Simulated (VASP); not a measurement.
# Li2FeS2 (P3m1) in VASP: further runs

Aim: see how the results for Li2FeS2 move with the level of theory and the settings. Levels: BLYP, PBEsol, LDA. Tasks: single point.

Everything below comes from runs of VASP 6.6.1. Logs are shortened: lines on timing, memory, paths and dates and some standing lists are left out, and cuts for length are marked.

## (1) The cell of the first run

It takes space group P3m1 (No. 156, trigonal). Conventional cell: a = 3.886 Å, b = 3.886 Å, c = 6.214 Å, α = 90.00°, β = 90.00°, γ = 120.00°. Li (site symmetry 3m) has 4 S at 2.32 to 2.49 Å and 3 Fe at 2.83 Å and 3 Li at 2.98 Å within 3.1 Å. Within 3.5 Å of Li (site symmetry 3m) lie 6 S at 2.62 to 2.85 Å and 3 Li at 2.98 Å and 3 Fe at 3.38 Å. Fe (site symmetry 3m) has 4 S at 2.34 to 2.37 Å and 3 Li at 2.83 Å within 3.1 Å. S (site symmetry 3m) has 3 Fe at 2.37 Å and 4 Li at 2.49 to 2.85 Å within 3.1 Å. S (site symmetry 3m) has 6 Li at 2.32 to 2.62 Å and 1 Fe at 2.34 Å within 3.1 Å.

## (2) Single point, BLYP, collinear spin, ferromagnetic start

The input, INCAR:

```
  AGGAC = 1.0
  AGGAX = 1.0
  ALDAC = 0.0
  ALDAX = 1.0
  ALGO = Normal
  EDIFF = 1E-7
  ENCUT = 520
  GGA = B5
  ISIF = 2
  ISMEAR = -1
  ISPIN = 2
  LASPH = T
  LCHARG = F
  LMAXMIX = 4
  LORBIT = 11
  LREAL = F
  LWAVE = F
  MAGMOM = 0 0 4.5 0 0
  NBANDS = 25
  NELM = 150
  PREC = Accurate
  SIGMA = 0.1
```

The input, KPOINTS:

```
k-points
0
Gamma
  7 7 4
```

The input, POSCAR:

```
Li2FeS2
1.0
    3.8863551100      0.0000000000      0.0000000000
   -1.9431775600      3.3656822600      0.0000000000
    0.0000000000      0.0000000000      6.2142990000
Li Fe S
2 1 2
Direct
    0.0000000000      0.0000000000      0.3467770000
    0.6666666700      0.3333333300      0.0315390000
    0.3333333300      0.6666666700      0.6249490000
    0.0000000000      0.0000000000      0.7478920000
    0.3333333300      0.6666666700      0.2488430000
```

Potentials or basis: VASP PAW PBE potentials, release 64 (Li_sv, Fe, S).

Launch:

```
$ cat potpaw_PBE.64/Li_sv/POTCAR potpaw_PBE.64/Fe/POTCAR potpaw_PBE.64/S/POTCAR > POTCAR
$ mpirun -np 1 vasp_std > vasp.out
```

OUTCAR:

```text
EDIFF = 1E-7
   ENCUT = 520
   GGA = B5
   ISIF = 2
   ISMEAR = -1
   ISPIN = 2
   LASPH = T
   LORBIT = 11
   LREAL = F
   NELM = 150
   PREC = Accurate

 ion  position               nearest neighbor table
   1  0.000  0.000  0.347-   5 2.32   5 2.32   5 2.32   4 2.49   3 2.83   3 2.83   3 2.83
   2  0.667  0.333  0.032-   5 2.62   5 2.62   5 2.62
   3  0.333  0.667  0.625-   5 2.34   4 2.37   4 2.37   4 2.37   1 2.83   1 2.83   1 2.83
   4  0.000  0.000  0.748-   3 2.37   3 2.37   3 2.37   1 2.49
   5  0.333  0.667  0.249-   1 2.32   1 2.32   1 2.32   3 2.34   2 2.62   2 2.62   2 2.62

  LATTYP: Found a hexagonal cell.
 ALAT       =     3.8863551100
 C/A-ratio  =     1.5990044204

  Lattice vectors:

 A1 = (   3.8863551100,   0.0000000000,   0.0000000000)
 A2 = (  -1.9431775600,   3.3656822600,   0.0000000000)
 A3 = (   0.0000000000,   0.0000000000,   6.2142990000)

Analysis of symmetry for initial positions (statically):
=====================================================================
 Subroutine PRICEL returns:
 Original cell was already a primitive cell.

 Routine SETGRP: Setting up the symmetry group for a
 hexagonal supercell.

 Subroutine GETGRP returns: Found  6 space group operations
 (whereof  6 operations were pure point group operations)
 out of a pool of 24 trial point group operations.

The static configuration has the point symmetry C_3v.

Analysis of symmetry for dynamics (positions and initial velocities):
=====================================================================
 Subroutine PRICEL returns:
 Original cell was already a primitive cell.

 Routine SETGRP: Setting up the symmetry group for a
 hexagonal supercell.

 Subroutine GETGRP returns: Found  6 space group operations
 (whereof  6 operations were pure point group operations)
 out of a pool of 24 trial point group operations.

The dynamic configuration has the point symmetry C_3v.

Analysis of structural, dynamic, and magnetic symmetry:
=====================================================================
 Subroutine PRICEL returns:
 Original cell was already a primitive cell.

 Routine SETGRP: Setting up the symmetry group for a
 hexagonal supercell.

 Subroutine GETGRP returns: Found  6 space group operations
 (whereof  6 operations were pure point group operations)
 out of a pool of 24 trial point group operations.

The overall configuration has the point symmetry C_3v.

 Subroutine INISYM returns: Found  6 space group operations
 (whereof  6 operations are pure point group operations),
 and found     1 'primitive' translations

----------------------------------------------------------------------------------------

                                     Primitive cell

  volume of cell :      81.2845

  direct lattice vectors                    reciprocal lattice vectors
     3.886355110  0.000000000  0.000000000     0.257310506  0.148558290  0.000000000
    -1.943177560  3.365682260  0.000000000     0.000000000  0.297116579  0.000000000
     0.000000000  0.000000000  6.214299000     0.000000000  0.000000000  0.160919196

  length of vectors
     3.886355110  3.886355118  6.214299000     0.297116580  0.297116579  0.160919196

  position of ions in fractional coordinates (direct lattice)
     0.000000000  0.000000000  0.346777000
     0.666666670  0.333333330  0.031539000
     0.333333330  0.666666670  0.624949000
     0.000000000  0.000000000  0.747892000
     0.333333330  0.666666670  0.248843000

  ion indices of the primitive-cell ions
   primitive index   ion index
                 1           1
                 2           2
                 3           3
                 4           4
                 5           5

----------------------------------------------------------------------------------------

 KPOINTS: k-points

Automatic generation of k-mesh.
 Grid dimensions read from file:
 generate k-points for:    7    7    4

 Generating k-lattice:

  Cartesian coordinates                     Fractional coordinates (reciprocal lattice)
     0.036758644  0.021222613  0.000000000     0.142857143  0.000000000  0.000000000
     0.000000000  0.042445226  0.000000000     0.000000000  0.142857143  0.000000000
     0.000000000  0.000000000  0.040229799     0.000000000  0.000000000  0.250000000

  Length of vectors
     0.042445226  0.042445226  0.040229799

  Shift w.r.t. Gamma in fractional coordinates (k-lattice)
     0.000000000  0.000000000  0.000000000

 Subroutine IBZKPT returns following result:
 ===========================================

 Found     28 irreducible k-points:

 Following reciprocal coordinates:
            Coordinates               Weight
  0.000000  0.000000  0.000000      1.000000
  0.142857  0.000000  0.000000      6.000000
  0.285714 -0.000000  0.000000      6.000000
  0.428571  0.000000  0.000000      6.000000
  0.142857  0.142857  0.000000      6.000000
  0.285714  0.142857  0.000000     12.000000
[... 16 lines left out ...]
  0.285714 -0.000000  0.500000      6.000000
  0.428571  0.000000  0.500000      6.000000
 [... further k-points ...]
   k-points           NKPTS =     28   k-points in BZ     NKDIM =     28   number of bands    NBANDS=     25
   number of dos      NEDOS =    301   number of ions     NIONS =      5
   total plane-waves  NPLWV =  43200
   dimension x,y,z NGX =    30 NGY =   30 NGZ =   48
   dimension x,y,z NGXF=    60 NGYF=   60 NGZF=   96
   ions per type =               2   1   2
   NGX,Y,Z   is equivalent  to a cutoff of  12.83, 12.83, 12.84 a.u.
   NGXF,Y,Z  is equivalent  to a cutoff of  25.67, 25.67, 25.68 a.u.
 SYSTEM =  unknown system
   PREC   = accura    normal or accurate (medium, high low for compatibility)
   ISTART =      0    job   : 0-new  1-cont  2-samecut
   ICHARG =      2    charge: 1-file 2-atom 10-const
   ISPIN  =      2    spin polarized calculation?
   LNONCOLLINEAR =      F non collinear calculations
   LSORBIT =      F    spin-orbit coupling
   LASPH  =      T    aspherical Exc in radial PAW
   ENCUT  =  520.0 eV  38.22 Ry    6.18 a.u.   7.23  7.23 11.55*2*pi/ulx,y,z
   NELM   =    150;   NELMIN=  2; NELMDL= -5     # of ELM steps
   EDIFF  = 0.1E-06   stopping-criterion for ELM
   LREAL  =      F    real-space projection
   EDIFFG = 0.1E-05   stopping-criterion for IOM
   NSW    =      0    number of steps for IOM
   IBRION =     -1    ionic relax: 0-MD 1-quasi-New 2-CG
   NFREE  =      0    steps in history (QN), initial steepest desc. (CG)
   ISIF   =      2    stress and relaxation
   ISYM   =      2    0-nonsym 1-usesym 2-fastsym
   POTIM  = 0.5000    time-step for ionic-motion
   TEBEG  =    0.0;   TEEND  =   0.0 temperature during run
   PSTRESS=    0.0 pullay stress
   NELECT =      26.0000    total number of electrons
   NUPDOWN=      -1.0000    fix difference up-down
   EMIN   =  10.00;   EMAX   =-10.00  energy-range for DOS
   EFERMI =   0.00;   METHOD = LEGACY
   ISMEAR =    -1;   SIGMA  =   0.10  broadening in eV -4-tet -1-fermi 0-gaus
   EFERMI_NEDOS =   21; number of points for ismear=-14 and -15
   IALGO  =     38    algorithm
   IMIX   =      4    mixing-type and parameters
     AMIX     =   0.40;   BMIX     =  1.00
     AMIX_MAG =   1.60;   BMIX_MAG =  1.00
  volume/ion in A,a.u.               =      16.26       109.71
  Fermi-wavevector in a.u.,A,eV,Ry     =   1.119601  2.115740 17.054997  1.253507
  Thomas-Fermi vector in A             =   2.256241
   LORBIT       =     11    0 simple, 1 ext, 2 COOP (PROOUT), +10 PAW based schemes
   GGA     = B5    functional components
   LHFCALC =     F    Hartree Fock is set to
   AEXX    =    0.0000 exact exchange contribution
   IVDW    =     0    specifies the selected vdW correction
   LEPSILON=     F    determine dielectric tensor
   LRPA    =     F    only Hartree local field effects (RPA)
 spin polarized calculation
  energy-cutoff  :      520.00
  volume of cell :       81.28
 maximum number of plane-waves:      2208
 NGX is ok and might be reduce to    30
   NGX = 15   NGY = 15   NGZ = 23

 number of electron      25.9999981 magnetization       3.9105940

 Free energy of the ion-electron system (eV)
  ---------------------------------------------------
  ext. energy  EPLUGINS =         0.00000000
  ---------------------------------------------------
  free energy    TOTEN  =       -22.50613959 eV

  energy without entropy =      -22.38115149  energy(sigma->0) =      -22.44364554

 E-fermi :   4.0794     XC(G=0):  -8.8038

 val. band max:        4.0778862069   @ k =   0.2857  -0.0000   0.0000
 cond. band min:       4.0839411114   @ k =   0.1429   0.0000   0.0000
 fundamental gap:      0.0060549045
 Fermi energy:         4.0793580810

 spin component 1

 k-point     1 :       0.0000    0.0000    0.0000
  band No.  band energies     occupation
      1     -42.8127      1.00000
      2     -41.7917      1.00000
      3      -9.4387      1.00000
      4      -8.3258      1.00000
      5      -0.9934      1.00000
      6      -0.4023      1.00000
[... 661 lines left out ...]
     24      14.5572      0.00000
     25      15.1549      0.00000

 [... further k-points ...]

 spin component 2

 k-point     1 :       0.0000    0.0000    0.0000
  band No.  band energies     occupation
      1     -42.8071      1.00000
      2     -41.7949      1.00000
      3      -9.1788      1.00000
      4      -8.1381      1.00000
      5      -0.7059      1.00000
      6       0.8145      1.00000
[... 661 lines left out ...]
     24      14.7525      0.00000
     25      15.3117      0.00000

 [... further k-points ...]

------------------------ aborting loop because EDIFF is reached ----------------------------------------

  FORCE on cell =-STRESS in cart. coord.  units (eV):
  Direction    XX          YY          ZZ          XY          YZ          ZX
  --------------------------------------------------------------------------------------
  -------------------------------------------------------------------------------------
  Total        1.3813020      1.3813020      1.3864072     -0.0000000      0.0000000      0.0000000
  in kB       27.2264795     27.2264797     27.3271068     -0.0000000      0.0000000      0.0000000
  external PRESSURE =      27.2600220 kB  Pullay stress =       0.0000000 kB

 VOLUME and BASIS-vectors are now :
 -----------------------------------------------------------------------------
  energy-cutoff  :      520.00
  volume of cell :       81.28
      direct lattice vectors                 reciprocal lattice vectors
     3.886355110  0.000000000  0.000000000     0.257310506  0.148558290  0.000000000
    -1.943177560  3.365682260  0.000000000     0.000000000  0.297116579  0.000000000
     0.000000000  0.000000000  6.214299000     0.000000000  0.000000000  0.160919196

 POSITION                                       TOTAL-FORCE (eV/Angst)
 -----------------------------------------------------------------------------------
      0.00000      0.00000      2.15498         0.000000     -0.000000     -0.008198
      1.94318      1.12189      0.19599         0.000000     -0.000000      0.050788
     -0.00000      2.24379      3.88362         0.000000     -0.000000      0.083336
      0.00000      0.00000      4.64762         0.000000     -0.000000      0.009740
     -0.00000      2.24379      1.54638        -0.000000      0.000000     -0.135666
 -----------------------------------------------------------------------------------
    total drift:                                0.000005     -0.000003      0.000577

  FREE ENERGIE OF THE ION-ELECTRON SYSTEM (eV)
  ---------------------------------------------------
  free  energy   TOTEN  =       -22.5061395850 eV

  energy  without entropy=      -22.3811514924  energy(sigma->0) =      -22.44364554

 total charge

# of ion       s       p       d       tot
------------------------------------------
    1        2.029   0.077   0.000   2.106
    2        2.007   0.037   0.000   2.044
    3        0.363   0.388   6.146   6.897
    4        1.327   2.437   0.000   3.765
    5        1.324   2.497   0.000   3.821
--------------------------------------------------
tot          7.051   5.436   6.146  18.633

 magnetization (x)

# of ion       s       p       d       tot
------------------------------------------
    1       -0.001   0.000   0.000  -0.000
    2        0.001   0.002   0.000   0.004
    3        0.026   0.059   3.165   3.249
    4        0.016   0.165   0.000   0.181
    5        0.006   0.109   0.000   0.114
--------------------------------------------------
tot          0.048   0.335   3.165   3.548
```

It took 3 min on 1 thread of Intel Xeon Platinum 8259CL at 2.50GHz (Skylake/Cascade Lake), shared host; peak memory 0.27 GiB.

What came out:

| Property | Result |
| --- | --- |
| Free energy | -22.5061 eV |
| Largest force | 0.136 eV/Å |
| Net moment | 3.91 μB per cell |
| Site moments | Li -0.00, +0.00; Fe +3.25; S +0.18, +0.11 μB |
| Valence electrons inside the program's atomic spheres | Li 2.11, 2.04; Fe 6.90; S 3.77, 3.82 |

Forces in eV/Å, atoms in the order of the input:
```
Li   0.000  0.000 -0.008
Li   0.000  0.000  0.051
Fe   0.000  0.000  0.083
S    0.000  0.000  0.010
S    0.000  0.000 -0.136
```

Caveat: the cutoff is under 1.25 times the usual one of these potentials, so pressure, stress and relaxed cells hold a basis-set (Pulay) error; the PAW data sets were made with another functional, which shifts forces and pressure a little; a cell with one magnetic atom can't hold antiferromagnetic order, which such compounds often take. With open d or f shells a metallic result of BLYP can be an artefact of self-interaction; +U or a hybrid may open a gap.

## (3) Single point, PBEsol, collinear spin, ferromagnetic start

The input, INCAR:

```
PREC = Accurate
ENCUT = 520
EDIFF = 1E-6
ISMEAR = -1
SIGMA = 0.1
LREAL = F
LASPH = T
NELM = 150
ALGO = Normal
ISIF = 2
LWAVE = F
LCHARG = T
ISPIN = 2
MAGMOM = 0 0 4.5 0 0
LORBIT = 11
LMAXMIX = 4
GGA = PS
LELF = T
LVHAR = T
NBANDS = 25
```

The input, KPOINTS:

```
regular mesh
0
Gamma
  7 7 4
```

POSCAR is that of step 2.

Potentials or basis: VASP PAW PBE potentials, release 64 (Li_sv, Fe, S).

Launch:

```
$ cat potpaw_PBE.64/Li_sv/POTCAR potpaw_PBE.64/Fe/POTCAR potpaw_PBE.64/S/POTCAR > POTCAR
$ mpirun -np 1 vasp_std > vasp.out
```

Run time: 2.4 min. Hardware: 1 thread of Intel Xeon Platinum 8259CL at 2.50GHz (Skylake/Cascade Lake), shared host; peak memory 0.27 GiB.

It converged, with:

| Property | Result |
| --- | --- |
| Free energy | -25.7911 eV |
| Largest force | 0.221 eV/Å |
| Net moment | 3.94 μB per cell |
| Site moments | Li -0.00, +0.00; Fe +3.29; S +0.17, +0.11 μB |
| Valence electrons inside the program's atomic spheres | Li 2.11, 2.05; Fe 6.87; S 3.70, 3.76 |

Forces on the atoms (eV/Å):
```
Li   0.000  0.000  0.062
Li   0.000  0.000 -0.006
Fe   0.000  0.000 -0.004
S    0.000  0.000 -0.221
S    0.000  0.000  0.169
```

Levels at points of the mesh, in eV from the Fermi level:
Spin up:
| k point | band 13 | band 14 | band 15 | band 16 | band 17 | band 18 |
| --- | --- | --- | --- | --- | --- | --- |
| (0.00, 0.00, 0.00) | -0.17 | 0.02 | 0.02 | 1.96 | 4.02 | 5.62 |
| (0.00, 0.00, 0.50) | -1.12 | -0.06 | -0.06 | 2.72 | 4.74 | 5.19 |
Spin down:
| k point | band 8 | band 9 | band 10 | band 11 | band 12 | band 13 | band 14 | band 15 |
| --- | --- | --- | --- | --- | --- | --- | --- | --- |
| (0.00, 0.00, 0.00) | -2.35 | -1.67 | -1.67 | 0.07 | 0.07 | 1.61 | 2.05 | 2.05 |
| (0.00, 0.00, 0.50) | -3.30 | -1.73 | -1.73 | 0.22 | 0.22 | 1.31 | 1.99 | 1.99 |

Caveat: the cutoff is under 1.25 times the usual one of these potentials, so pressure, stress and relaxed cells hold a basis-set (Pulay) error; the PAW data sets were made with another functional, which shifts forces and pressure a little; a cell with one magnetic atom can't hold antiferromagnetic order, which such compounds often take.

## (4) Single point, LDA, collinear spin, ferromagnetic start

The input, INCAR:

```
  PREC = Accurate
  ENCUT = 520
  EDIFF = 1E-7
  ISMEAR = -1
  SIGMA = 0.1
  LREAL = F
  LASPH = T
  NELM = 150
  ALGO = Normal
  ISIF = 2
  LWAVE = F
  LCHARG = T
  ISPIN = 2
  MAGMOM = 0 0 4.5 0 0
  LORBIT = 11
  LMAXMIX = 4
  LELF = T
  LVHAR = T
  NBANDS = 25
```

KPOINTS is that of step 3.

POSCAR is that of step 3.

Potentials or basis: VASP PAW LDA potentials, release 64 (Li_sv, Fe, S).

Launch:

```
$ cat potpaw_LDA.64/Li_sv/POTCAR potpaw_LDA.64/Fe/POTCAR potpaw_LDA.64/S/POTCAR > POTCAR
$ mpirun -np 1 vasp_std > vasp.out
```

It took 2.5 min on 1 thread of Intel Xeon Platinum 8259CL at 2.50GHz (Skylake/Cascade Lake), shared host; peak memory 0.23 GiB.

The run converged. Its results:

```yaml
Free_energy: -26.7714 eV
Largest_force: 0.466 eV/Å
Net_moment: 3.78 μB per cell
Site_moments: Li +0.00; Fe +3.14; S +0.16, +0.11 μB
Valence_electrons_inside_the_program's_atomic_spheres: Li 2.12, 2.05; Fe 6.91; S 3.70, 3.76
```

Forces in eV/Å, atoms in the order of the input:
```
Li   0.000  0.000  0.085
Li   0.000  0.000  0.021
Fe   0.000  0.000  0.013
S    0.000  0.000 -0.466
S    0.000  0.000  0.346
```

Levels at points of the mesh, in eV from the Fermi level:
Spin up:
```csv
k point,band 13,band 14,band 15,band 16,band 17,band 18
"(0.00, 0.00, 0.00)",0.02,0.24,0.24,2.08,4.09,5.64
"(0.00, 0.00, 0.50)",-0.86,0.16,0.16,2.83,4.78,5.21
```
Spin down:
```tsv
k point	band 7	band 8	band 9	band 10	band 11	band 12	band 13	band 14	band 15	band 16
(0.00, 0.00, 0.00)	-3.24	-2.30	-1.60	-1.60	0.06	0.06	1.59	2.01	2.01	2.50
(0.00, 0.00, 0.50)	-3.24	-3.24	-1.66	-1.66	0.21	0.21	1.28	1.94	1.94	3.24
```

Caveat: the cutoff is under 1.25 times the usual one of these potentials, so pressure, stress and relaxed cells hold a basis-set (Pulay) error; a cell with one magnetic atom can't hold antiferromagnetic order, which such compounds often take.

## (5) Summary

```csv
level,potentials or basis,gap on the mesh (eV),moment (μB),largest force (eV/Å)
BLYP,"VASP PAW PBE potentials, release 64 (Li_sv, Fe, S)",none,3.91,0.14
PBEsol,"VASP PAW PBE potentials, release 64 (Li_sv, Fe, S)",none,3.94,0.22
LDA,"VASP PAW LDA potentials, release 64 (Li_sv, Fe, S)",none,3.78,0.47
```

Alike in all rows: task single point; spin collinear, ferromagnetic start; cell as given; k mesh 7 × 7 × 4; cutoff (eV) 520; smearing fermi-dirac 0.1 eV.

Caveats: the cutoff is under 1.25 times the usual one of these potentials, so pressure, stress and relaxed cells hold a basis-set (Pulay) error; a cell with one magnetic atom can't hold antiferromagnetic order, which such compounds often take; the PAW data sets were made with another functional, which shifts forces and pressure a little (some runs).

Total energies depend on the potentials used, so only differences within one code and one set of settings carry meaning.
